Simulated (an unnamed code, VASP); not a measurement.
# WS2 (Tungstenite): VASP beside the unnamed code, part 2 of 2

Aim: how closely do two programs agree when they are given the same cell, functional and k mesh? The cell is taken from a series of runs on this material, whose earlier steps may have relaxed, scaled, displaced or heated it; both programs get it as it stands.

VASP 6.6.1 and the unnamed code.

So far. Step 2 (unnamed code: single point, LDA): The run ends at a pressure of -4.68 GPa, with forces up to 0.53 eV/Å.

## 6. VASP: single point, PBE

Level of this step: PBE, no spin polarisation; plane waves and PAW (W, S) (VASP).

With cell and atoms fixed, the geometry can't cause a difference; cores, projectors, grids and the points listed under the comparison can.

The input, INCAR:

```
SYSTEM = WS2
PREC = Accurate
ENCUT = 600
EDIFF = 1E-06
NELM = 120
ISMEAR = 0
SIGMA = 0.01
LREAL = .FALSE.
ALGO = Normal
GGA = PE
NBANDS = 24
LASPH = .TRUE.
LORBIT = 11
LWAVE = .FALSE.
LCHARG = .FALSE.
ISIF = 2
GGA_COMPAT = .FALSE.
EFERMI = MIDGAP
KPAR = 2
```

The input, POSCAR:

```
WS2
1.0
    3.1800000000      0.0000000000      0.0000000000
   -1.5900000000      2.7539607840      0.0000000000
    0.0000000000      0.0000000000     11.6000000000
W S
2 4
Direct
    0.3333333332      0.6666666668      0.2887931034
    0.6666666666      0.3333333334      0.7887931034
    0.3333333332      0.6666666668      0.6540948276
    0.6666666666      0.3333333334      0.1540948275
    0.3333333332      0.6666666668      0.9234913792
    0.6666666666      0.3333333334      0.4234913792
```

The input, KPOINTS:

```
Automatic mesh
0
Gamma
12 12 2
0 0 0
```

Potentials, in the order of the species: W and S (PBE family, release 64).

The run is started by

```bash
> mpirun -np 2 vasp_std
```

Numbers of over 12 decimals in the logs are rounded to 6 here.

The program printed:

```text
[banner, memory and clock lines left out]
running    2 mpi-ranks, on    1 nodes
[...]
LDA part: xc-table for (Slater+PW92), standard interpolation
 POSCAR, INCAR and KPOINTS ok, starting setup
[...]
entering main loop
       N       E                     dE             d eps       ncg     rms          rms(c)
DAV:   1     0.206184286863E+03    0.20618E+03   -0.17912E+04  1824   0.150E+03
DAV:   2    -0.333292570936E+02   -0.23951E+03   -0.23068E+03  2440   0.309E+02
DAV:   3    -0.496242764677E+02   -0.16295E+02   -0.16156E+02  2472   0.739E+01
DAV:   4    -0.499901683967E+02   -0.36589E+00   -0.36513E+00  2440   0.126E+01
[...]
DAV:  12    -0.471413779757E+02   -0.18284E-04   -0.36802E-04  2528   0.120E-01    0.451E-02
DAV:  13    -0.471413827153E+02   -0.47396E-05   -0.18450E-05  2488   0.268E-02    0.129E-02
DAV:  14    -0.471413826146E+02    0.10073E-06   -0.25136E-06  2064   0.886E-03
   1 F= -.47141383E+02 E0= -.47141383E+02  d E =0.000000E+00
```

Hardware: 2 MPI ranks of AMD EPYC 9R14 (Zen 4), shared host.

Parts of OUTCAR (step 6):

```text
  Total        0.9180494      0.9180494      4.3803115      0.0000000     -0.0000000      0.0000000
  in kB       14.4788397     14.4788397     69.0832435      0.0000000     -0.0000000      0.0000000
  external PRESSURE =      32.6803077 kB  Pullay stress =       0.0000000 kB

 POSITION                                       TOTAL-FORCE (eV/Angst)
 -----------------------------------------------------------------------------------
     -0.00000      1.83597      3.35000        -0.000000     -0.000000      0.000000
      1.59000      0.91799      9.15000        -0.000000      0.000000      0.000000
     -0.00000      1.83597      7.58750         0.000000     -0.000000      0.200716
      1.59000      0.91799      1.78750        -0.000000     -0.000000      0.200716
     -0.00000      1.83597     10.71250        -0.000000      0.000000     -0.200716
      1.59000      0.91799      4.91250         0.000000     -0.000000     -0.200716
 -----------------------------------------------------------------------------------
    total drift:                                0.000001     -0.000001      0.000001

  FREE ENERGIE OF THE ION-ELECTRON SYSTEM (eV)
  ---------------------------------------------------
  free  energy   TOTEN  =       -47.1413826146 eV

  energy  without entropy=      -47.1413826146  energy(sigma->0) =      -47.14138261

[... 2 parts as in an earlier step ...]

[... 1 further part left out ...]
[key lines of the parts left out:]
E-fermi :   7.5356
```

The run ends at a pressure of 3.27 GPa, with forces up to 0.20 eV/Å.

## 7. The unnamed code: single point, PBE

The same cell, functional and mesh now go to the unnamed code, which takes its cutoff from its data sets.

The cell is taken from a series of runs on this material, whose earlier steps may have relaxed, scaled, displaced or heated it; both programs get it as it stands.

The input, input.yaml:

```yaml
crystal:
  lattice:
    - [3.18, 0.0, 0.0]
    - [-1.59, 2.753960784, 0.0]
    - [0.0, 0.0, 11.6]
  atoms:
    - { symbol: W, position: [0.3333333333, 0.6666666667, 0.2887931034] }
    - { symbol: W, position: [0.6666666667, 0.3333333333, 0.7887931034] }
    - { symbol: S, position: [0.3333333333, 0.6666666667, 0.6540948276] }
    - { symbol: S, position: [0.6666666667, 0.3333333333, 0.1540948276] }
    - { symbol: S, position: [0.3333333333, 0.6666666667, 0.9234913793] }
    - { symbol: S, position: [0.6666666667, 0.3333333333, 0.4234913793] }
kpoints:
  mp_grid: { grid: [12, 12, 2] }
hamiltonian:
  xc: pbe
  pseudopotentials: { kind: paw, source: dft }
scf:
  occupations: { method: fixed }
  n_extra_bands: 6
  convergence: { dr2_threshold: 1.0e-09 }
output:
  eigenvalues: true
  forces: true
  stress: true
```

The run is started by

```bash
> dft run input.yaml --threads 16 --pin off --max-ram 73728MiB --backend cpu --events-out ev --progress --plain --runs-dir out
```

The program printed:

```text
[...]
Crystal: 6 atoms, lattice volume = 101.588 Å³
Basis set: ecut = 760 eV, 4811 PW (Γ), exchange–correlation on 64×64×240 points (8 copies of the dense FFT grid, shifted against one another)
Bands: 46, of which v1, the nominal top of the filled ones, is band 40 counted from 1 (39 counted from 0)
Symmetry: 24 space group operations
[...]
k-points: 38 of 288
[...]
k-point 0: bands = [... 36 lower, 11.9316, 13.0602, 13.3471, 14.4482, 16.3489, 16.3489, 16.3833, 16.3833, ... 2 higher]
  k-point 1: bands = [... 36 lower, 11.8674, 11.8674, 14.2098, 14.2098, 16.3483, 16.3483, 16.3483, 16.3483, ... 2 higher]
  k-point 2: bands = [... 36 lower, 11.9544, 13.0732, 13.3240, 14.0999, 16.2288, 16.2958, 16.3704, 16.3926, ... 2 higher]
  k-point 37: bands = [... 36 lower, 11.1113, 11.1113, 13.4777, 13.4777, 15.3469, 15.3469, 16.7369, 16.7369, ... 2 higher]
[key lines of the parts left out:]
SCF converged after 11 iterations
Free energy (F): -39375.139172 eV
Fermi energy:    14.448154 eV
P = ⅓ Tr σ = 4.0518 GPa (40.518 kbar)
```

The job ended after 2.3 s (16 threads of Arm Neoverse V2, shared host; peak memory 1.4 GiB).

The run ends at a pressure of 4.05 GPa, with forces up to 0.13 eV/Å.

## 8. Comparison

What differs besides the data sets and the points named for the pairs above, as far as they apply: the data sets hold 80 valence electrons in the unnamed code (on PAW files that the input asks for by source) and 36 in VASP. Total energies have different zeros and are not compared.

Both answers:

```tsv
quantity	unnamed code	VASP	difference
pressure (GPa)	4.05	3.27	+0.78
gap on the k mesh (eV)	0.654	0.681	-0.027
```

Forces (eV/Å; atoms numbered as in POSCAR):

```tsv
atom	unnamed code x, y, z	VASP x, y, z
W1	0.000, 0.000, 0.000	0.000, 0.000, 0.000
W2	0.000, 0.000, 0.000	0.000, 0.000, 0.000
S3	0.000, 0.000, 0.133	0.000, 0.000, 0.201
S4	0.000, 0.000, 0.133	0.000, 0.000, 0.201
S5	0.000, 0.000, -0.133	0.000, 0.000, -0.201
S6	0.000, 0.000, -0.133	0.000, 0.000, -0.201
```

The forces differ by 32 meV/Å r.m.s., which is 33.9 % of the r.m.s. force of 0.095 eV/Å (both taken over all components). A gap on the mesh is an upper bound, since the band edges may lie between its points; neither run holds spin-orbit coupling, which can move the band edges of a compound of W.

## 9. VASP: single point, PBEsol

With cell and atoms fixed, the geometry can't cause a difference; cores, projectors, grids and the points listed under the comparison can.

INCAR, as its differences from that of step 6:

```diff
@@ -9,3 +9,3 @@
 ALGO = Normal
-GGA = PE
+GGA = PS
 NBANDS = 24
```

POSCAR is that of step 6.

KPOINTS is that of step 6.

The run is started by

```bash
> mpirun -np 2 vasp_std
```

The program printed:

```text
[banner, memory and clock lines left out]
running    2 mpi-ranks, on    1 nodes
[...]
[... a notice as in an earlier step ...]

 LDA part: xc-table for (Slater+PW92), standard interpolation
 POSCAR, INCAR and KPOINTS ok, starting setup
[...]
entering main loop
       N       E                     dE             d eps       ncg     rms          rms(c)
DAV:   1     0.201458025178E+03    0.20146E+03   -0.17887E+04  1824   0.150E+03
DAV:   2    -0.365387383997E+02   -0.23800E+03   -0.22916E+03  2440   0.309E+02
DAV:   3    -0.528754144592E+02   -0.16337E+02   -0.16198E+02  2472   0.740E+01
DAV:   4    -0.532414369141E+02   -0.36602E+00   -0.36525E+00  2456   0.125E+01
[...]
DAV:  12    -0.505295787640E+02    0.37962E-04   -0.37677E-04  2584   0.125E-01    0.509E-02
DAV:  13    -0.505295805222E+02   -0.17582E-05   -0.18880E-05  2408   0.265E-02    0.107E-02
DAV:  14    -0.505295798811E+02    0.64114E-06   -0.56384E-06  2392   0.122E-02
   1 F= -.50529580E+02 E0= -.50529580E+02  d E =0.000000E+00
```

From OUTCAR (step 9):

```text
  Total       -2.5135739     -2.5135739      1.1217218      0.0000000     -0.0000000      0.0000000
  in kB      -39.6423492    -39.6423492     17.6910203      0.0000000     -0.0000000      0.0000000
  external PRESSURE =     -20.5312260 kB  Pullay stress =       0.0000000 kB

 POSITION                                       TOTAL-FORCE (eV/Angst)
 -----------------------------------------------------------------------------------
     -0.00000      1.83597      3.35000         0.000000      0.000000      0.000000
      1.59000      0.91799      9.15000         0.000000     -0.000000      0.000000
     -0.00000      1.83597      7.58750        -0.000000      0.000000      0.380917
      1.59000      0.91799      1.78750        -0.000000      0.000000      0.380917
     -0.00000      1.83597     10.71250        -0.000000      0.000000     -0.380917
      1.59000      0.91799      4.91250        -0.000000     -0.000000     -0.380917
 -----------------------------------------------------------------------------------
    total drift:                                0.000001     -0.000001      0.000001

  FREE ENERGIE OF THE ION-ELECTRON SYSTEM (eV)
  ---------------------------------------------------
  free  energy   TOTEN  =       -50.5295798811 eV

  energy  without entropy=      -50.5295798811  energy(sigma->0) =      -50.52957988

[... 2 parts as in an earlier step ...]

[... 1 further part left out ...]
[key lines of the parts left out:]
E-fermi :   7.4229
```

The run ends at a pressure of -2.05 GPa, with forces up to 0.38 eV/Å.

## 10. The unnamed code: single point, PBEsol

The same cell, functional and mesh now go to the unnamed code, which takes its cutoff from its data sets.

The cell is taken from a series of runs on this material, whose earlier steps may have relaxed, scaled, displaced or heated it; both programs get it as it stands.

input.yaml, as its differences from that of step 7:

```diff
@@ -15,3 +15,3 @@
 hamiltonian:
-  xc: pbe
+  xc: pbesol
   pseudopotentials: { kind: paw, source: dft }
```

The run is started by

```bash
> dft run input.yaml --threads 16 --pin off --max-ram 73728MiB --backend cpu --events-out ev --progress --plain --runs-dir out
```

The program printed:

```text
[...]
Crystal: 6 atoms, lattice volume = 101.588 Å³
Basis set: ecut = 760 eV, 4811 PW (Γ), exchange–correlation on 64×64×240 points (8 copies of the dense FFT grid, shifted against one another)
Bands: 46, of which v1, the nominal top of the filled ones, is band 40 counted from 1 (39 counted from 0)
Symmetry: 24 space group operations
[...]
k-points: 38 of 288
[...]
k-point 0: bands = [... 36 lower, 11.8312, 12.9216, 13.2742, 14.3450, 16.2523, 16.2523, 16.2706, 16.2706, ... 2 higher]
  k-point 1: bands = [... 36 lower, 11.7670, 11.7670, 14.1105, 14.1105, 16.2374, 16.2374, 16.2374, 16.2374, ... 2 higher]
  k-point 2: bands = [... 36 lower, 11.8548, 12.9370, 13.2533, 13.9933, 16.1285, 16.1720, 16.2672, 16.2702, ... 2 higher]
  k-point 37: bands = [... 36 lower, 11.0180, 11.0180, 13.3541, 13.3541, 15.2180, 15.2180, 16.5697, 16.5697, ... 2 higher]
[key lines of the parts left out:]
SCF converged after 10 iterations
Free energy (F): -39049.450161 eV
Fermi energy:    14.344976 eV
P = ⅓ Tr σ = -1.5624 GPa (-15.624 kbar)
```

The job ended after 2.2 s (16 threads of Arm Neoverse V2, shared host; peak memory 1.4 GiB).

The run ends at a pressure of -1.56 GPa, with forces up to 0.34 eV/Å.

## 11. Side by side

What differs besides the data sets and the points named for the pairs above, as far as they apply: the data sets hold 80 valence electrons in the unnamed code (on PAW files that the input asks for by source) and 36 in VASP; the unnamed code makes its cores anew for this functional, VASP keeps those of its PBE data sets. Total energies have different zeros and are not compared.

The two programs side by side:

```tsv
quantity	unnamed code	VASP	difference
pressure (GPa)	-1.56	-2.05	+0.49
gap on the k mesh (eV)	0.608	0.636	-0.027
```

Forces (eV/Å; atoms numbered as in POSCAR):

```tsv
atom	unnamed code x, y, z	VASP x, y, z
W1	0.000, 0.000, 0.000	0.000, 0.000, 0.000
W2	0.000, 0.000, 0.000	0.000, 0.000, 0.000
S3	0.000, 0.000, 0.344	0.000, 0.000, 0.381
S4	0.000, 0.000, 0.344	0.000, 0.000, 0.381
S5	0.000, 0.000, -0.344	0.000, 0.000, -0.381
S6	0.000, 0.000, -0.344	0.000, 0.000, -0.381
```

The forces differ by 17 meV/Å r.m.s., which is 9.6 % of the r.m.s. force of 0.180 eV/Å (both taken over all components). A gap on the mesh is an upper bound, since the band edges may lie between its points; neither run holds spin-orbit coupling, which can move the band edges of a compound of W.

## 12. Results

| Item | Value |
| --- | --- |
| r.m.s. force difference (single point, LDA) | 7.1 % of the r.m.s. force |
| r.m.s. force difference (single point, PBE) | 32 meV/Å |
| difference in pressure (single point, PBE) | 0.78 GPa |
| r.m.s. force difference (single point, PBEsol) | 17 meV/Å |

In words: The r.m.s. force difference is 32 meV/Å (single point, PBE), beyond the 12 meV/Å picked in this series as the mark of a large difference. The data sets hold unlike numbers of valence electrons (80 in the unnamed code and 36 in VASP), so part of the differences may come from the potentials. Single point, LDA, VASP with the data sets W_sv and S and a cutoff of 500 eV: r.m.s. force difference goes from 19 to 8.4 meV/Å; the difference in pressure goes from 0.47 to -0.13 GPa; the difference in gap on the k mesh goes from -0.017 to -0.010 eV. What causes the difference of the single point, PBE pair stays open here. What causes the difference of the single point, PBEsol pair stays open here. 5 further pairs of this series are not shown here. Such differences can come from data sets, numerical settings and the points named under the comparisons, not from the functional's error against experiment.

[Lines on the potential files, build, host, timing and source positions are cut from VASP's logs without a mark.]

[Logs are printed without paths, hosts, clocks, repeated set-up lines and the standing remarks that a program may print on its own settings, such as how far it seeks lower states.]

[Hosts, paths, dates, database ids (printed as entryN), source tags and the programs' standing remarks are cut or masked in the printed files.]

[VASP runs that did not converge can be left out without a line of their own.]
